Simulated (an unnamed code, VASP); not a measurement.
# AlHO2 in two plane-wave programs, part 2 of 2

Aim: how closely do two programs agree when they are given the same cell, functional and k mesh? The structure shown is the end of the unnamed-code relaxation below.

VASP 6.6.1 and the unnamed code.

So far. Step 3 (VASP: single point, PBE with D3(BJ)): The run ends at a pressure of -0.10 GPa, with forces up to 0.11 eV/Å.

### Step 6. The unnamed code: single point, PBE

Level of this step: the unnamed code beside VASP: Kohn-Sham DFT, plane waves, PBE (unnamed code).

A single point gives forces, pressure and levels at one fixed geometry, so differences don't come from the geometry; what else differs is listed under the comparison.

The cell is taken from a series of runs on this material, whose earlier steps may have relaxed, scaled, displaced or heated it; both programs get it as it stands.

input.yaml

```yaml
crystal:
  lattice:
    - [1.43822193, -5.98058471, 0.0]
    - [1.43822193, 5.98058471, 0.0]
    - [0.0, 0.0, 3.72176722]
  atoms:
    - { symbol: Al, position: [0.68038876, 0.31961124, 0.72685256] }
    - { symbol: Al, position: [0.31961124, 0.68038876, 0.22685256] }
    - { symbol: O, position: [0.07669808, 0.92330192, 0.72233532] }
    - { symbol: O, position: [0.92330192, 0.07669808, 0.22233532] }
    - { symbol: O, position: [0.29151567, 0.70848433, 0.72736507] }
    - { symbol: O, position: [0.70848433, 0.29151567, 0.22736507] }
    - { symbol: H, position: [0.01901649, 0.98098351, 0.91954706] }
    - { symbol: H, position: [0.98098351, 0.01901649, 0.41954706] }
kpoints:
  mp_grid: { grid: [6, 6, 5] }
scf:
  occupations: { method: fixed }
hamiltonian:
  xc: pbe
output:
  forces: true
  stress: true
  efg:
    quadrupole_moments_barn: { Al: 0.1466, O: -0.02558, H: 0.00285783 }
  write_density: true
  write_potential: true
  elf: true
  volumetric_format: npy
```

Started as:

```
dft run input.yaml --threads 4 --pin off --max-ram 6144MiB --backend cpu --events-out ev --progress --plain --runs-dir out
```

Numbers of over 12 decimals in the logs are rounded to 6 here.

Log:

```text
[...]
Crystal: 8 atoms, lattice volume = 64.025 Å³
Basis set: ecut = 420 eV, 1251 PW (Γ), FFT grids on a1+a2, a2, a3, exchange–correlation on 40×90×50 points (8 copies of the dense FFT grid, shifted against one another)
Bands: 24, of which v1, the nominal top of the filled ones, is band 16 counted from 1 (15 counted from 0)
Symmetry: 4 space group operations
[...]
k-point 0: bands = [... 12 lower, 3.9520, 4.5094, 4.5693, 5.2462, 10.6991, 14.3104, 14.7447, 15.2749, ... 4 higher]
  k-point 1: bands = [... 12 lower, 3.9064, 3.9469, 4.3634, 4.9632, 11.5233, 14.7431, 14.9469, 14.9861, ... 4 higher]
  k-point 2: bands = [... 12 lower, 3.8539, 4.1429, 4.2906, 4.3099, 12.9922, 14.1440, 14.7526, 15.2558, ... 4 higher]
  k-point 38: bands = [... 12 lower, 3.8321, 4.3134, 4.3697, 4.7920, 13.3826, 14.2245, 14.7855, 15.7093, ... 4 higher]
[key lines of the parts left out:]
SCF converged after 6 iterations
Free energy (F): -3384.832711 eV
Fermi energy:    5.250281 eV
P = ⅓ Tr σ = 3.1828 GPa (31.828 kbar)
```

Elapsed: 1.9 s, on 4 threads of Arm Neoverse V2, shared host; peak memory 0.38 GiB.

The run ends at a pressure of 3.18 GPa, with forces up to 0.021 eV/Å.

### Step 7. VASP: single point, PBE

The same cell, functional and mesh now go to VASP, with its own data sets and cutoff.

INCAR

```
SYSTEM = AlHO2
PREC = Accurate
ENCUT = 520
EDIFF = 1E-06
NELM = 100
ISMEAR = 0
SIGMA = 0.01
LREAL = .FALSE.
ALGO = Normal
GGA = PE
NBANDS = 24
LORBIT = 11
LWAVE = .FALSE.
LCHARG = .FALSE.
KPAR = 2
ISIF = 2
```

POSCAR

```
AlHO2
1.0
    1.4382219300     -5.9805847100      0.0000000000
    1.4382219300      5.9805847100      0.0000000000
    0.0000000000      0.0000000000      3.7217672200
Al O H
2 4 2
Direct
    0.6803887600      0.3196112400      0.7268525600
    0.3196112400      0.6803887600      0.2268525600
    0.0766980800      0.9233019200      0.7223353200
    0.9233019200      0.0766980800      0.2223353200
    0.2915156700      0.7084843300      0.7273650700
    0.7084843300      0.2915156700      0.2273650700
    0.0190164900      0.9809835100      0.9195470600
    0.9809835100      0.0190164900      0.4195470600
```

KPOINTS

```
Automatic mesh
0
Gamma
6 6 5
0 0 0
```

Potentials, in the order of the species: Al, O and H (PBE family, release 64).

Started as:

```
mpirun -np 2 vasp_std
```

Log:

```text
[... set-up lines as in an earlier step ...]
 entering main loop
       N       E                     dE             d eps       ncg     rms          rms(c)
DAV:   1     0.144772569459E+03    0.14477E+03   -0.16648E+04  1872   0.124E+03
DAV:   2    -0.496390191224E+02   -0.19441E+03   -0.18747E+03  2552   0.274E+02
DAV:   3    -0.578930828538E+02   -0.82541E+01   -0.82262E+01  2488   0.573E+01
DAV:   4    -0.579594618896E+02   -0.66379E-01   -0.66368E-01  2168   0.602E+00
[...]
DAV:  13    -0.524635929853E+02   -0.29295E-05   -0.63139E-05  2296   0.641E-02    0.109E-02
DAV:  14    -0.524635926916E+02    0.29376E-06   -0.11657E-05  2136   0.311E-02    0.398E-03
DAV:  15    -0.524635928993E+02   -0.20772E-06   -0.14932E-06  1680   0.101E-02
   1 F= -.52463593E+02 E0= -.52463593E+02  d E =-.246610E-22
```

Parts of OUTCAR (step 7):

```text
  Total        1.1900298      1.2441076      1.2629331      0.0000000      0.0000000      0.0000000
  in kB       29.7796544     31.1329145     31.6040098      0.0000000      0.0000000      0.0000000
  external PRESSURE =      30.8388596 kB  Pullay stress =       0.0000000 kB

 POSITION                                       TOTAL-FORCE (eV/Angst)
 -----------------------------------------------------------------------------------
      1.43822     -2.15766      2.70518         0.000000     -0.001781     -0.012657
      1.43822      2.15766      0.84429         0.000000      0.001781     -0.012657
      1.43822      5.06319      2.68836         0.000000     -0.056777     -0.052309
      1.43822     -5.06319      0.82748         0.000000      0.056777     -0.052309
      1.43822      2.49372      2.70708         0.000000      0.003512     -0.002593
      1.43822     -2.49372      0.84620         0.000000     -0.003512     -0.002593
      1.43822      5.75313      3.42234         0.000000      0.080299      0.067560
      1.43822     -5.75313      1.56146         0.000000     -0.080299      0.067560
 -----------------------------------------------------------------------------------
    total drift:                               -0.000000     -0.000000     -0.001162

  FREE ENERGIE OF THE ION-ELECTRON SYSTEM (eV)
  ---------------------------------------------------
  free  energy   TOTEN  =       -52.4635928993 eV

  energy  without entropy=      -52.4635928993  energy(sigma->0) =      -52.46359290

[... 1 part as in an earlier step ...]

[... 2 further parts left out ...]
[key lines of the parts left out:]
E-fermi :   3.8112
```

The run ends at a pressure of 3.08 GPa, with forces up to 0.10 eV/Å.

### Step 8. Comparison

What differs besides the data sets and the points named for the pairs above, as far as they apply: fixed occupations in the unnamed code, narrow Gaussian smearing in VASP. Total energies have different zeros and are not compared.

Compared:

| quantity | unnamed code | VASP | difference |
| --- | --- | --- | --- |
| pressure (GPa) | 3.18 | 3.08 | +0.10 |
| gap on the k mesh (eV) | 5.449 | 5.441 | +0.008 |

Forces (eV/Å; atoms numbered as in POSCAR):

| atom | unnamed code x, y, z | VASP x, y, z |
| --- | --- | --- |
| Al1 | 0.000, -0.021, 0.001 | 0.000, -0.002, -0.013 |
| Al2 | 0.000, 0.021, 0.001 | 0.000, 0.002, -0.013 |
| O3 | 0.000, 0.001, -0.001 | 0.000, -0.057, -0.052 |
| O4 | 0.000, -0.001, -0.001 | 0.000, 0.057, -0.052 |
| O5 | 0.000, 0.004, 0.000 | 0.000, 0.004, -0.003 |
| O6 | 0.000, -0.004, 0.000 | 0.000, -0.004, -0.003 |
| H7 | 0.000, 0.000, 0.000 | 0.000, 0.080, 0.068 |
| H8 | 0.000, 0.000, 0.000 | 0.000, -0.080, 0.068 |

The forces differ by 38 meV/Å r.m.s., where the r.m.s. force is 0.006 eV/Å in the unnamed code and 0.038 eV/Å in VASP: the cell lies near the minimum of the unnamed code, so a percentage would say little (all taken over all components). A gap on the mesh is an upper bound, since the band edges may lie between its points.

### Step 9. Other set-ups

Further runs change the set-up of one program: the unnamed code's method, potentials or start, or VASP's data sets, cutoff or form of LDA. The table gives the unnamed code less VASP for each quantity, since a change that brings one quantity closer may part another.

| run | r.m.s. force difference (meV/Å) | pressure (GPa) | gap on the k mesh (eV) |
| --- | --- | --- | --- |
| as above | 38 | 0.099 | 0.0079 |
| VASP with the data sets Al_GW, O_GW and H_GW and a cutoff of 670 eV | 24 | 0.83 | -1.0e-3 |
| VASP with the data sets Al, O_h and H_h and a cutoff of 1230 eV | 7.0 | 0.37 | 0.0027 |

### Step 10. Results

| Quantity | Value |
| --- | --- |
| r.m.s. force difference (single point, PBE with D3(BJ)) | 38 meV/Å |
| r.m.s. force difference (single point, PBE) | 38 meV/Å |

In words: The r.m.s. force difference is 38 meV/Å (single point, PBE with D3(BJ)), beyond the 12 meV/Å picked in this series as the mark of a large difference. Single point, PBE with D3(BJ), VASP with the data sets Al_GW, O_GW and H_GW and a cutoff of 670 eV: r.m.s. force difference goes from 38 to 24 meV/Å; the difference in pressure goes from 0.098 to 0.83 GPa; the difference in gap on the k mesh goes from 0.0078 to -0.0011 eV. Single point, PBE with D3(BJ), VASP with the data sets Al, O_h and H_h and a cutoff of 1230 eV: r.m.s. force difference goes from 38 to 7.0 meV/Å; the difference in pressure goes from 0.098 to 0.37 GPa; the difference in gap on the k mesh goes from 0.0078 to 0.0026 eV. Single point, PBE, VASP with the data sets Al_GW, O_GW and H_GW and a cutoff of 670 eV: r.m.s. force difference goes from 38 to 24 meV/Å; the difference in pressure goes from 0.099 to 0.83 GPa; the difference in gap on the k mesh goes from 0.0079 to -1.0e-3 eV. Single point, PBE, VASP with the data sets Al, O_h and H_h and a cutoff of 1230 eV: r.m.s. force difference goes from 38 to 7.0 meV/Å; the difference in pressure goes from 0.099 to 0.37 GPa; the difference in gap on the k mesh goes from 0.0079 to 0.0027 eV. Such differences can come from data sets, numerical settings and the points named under the comparisons, not from the functional's error against experiment.

[Lines on the potential files, build, host, timing and source positions are cut from VASP's logs without a mark.]

[Logs are printed without paths, hosts, clocks, repeated set-up lines and the standing remarks that a program may print on its own settings, such as how far it seeks lower states.]

[Hosts, paths, dates, database ids (printed as entryN), source tags and the programs' standing remarks are cut or masked in the printed files.]
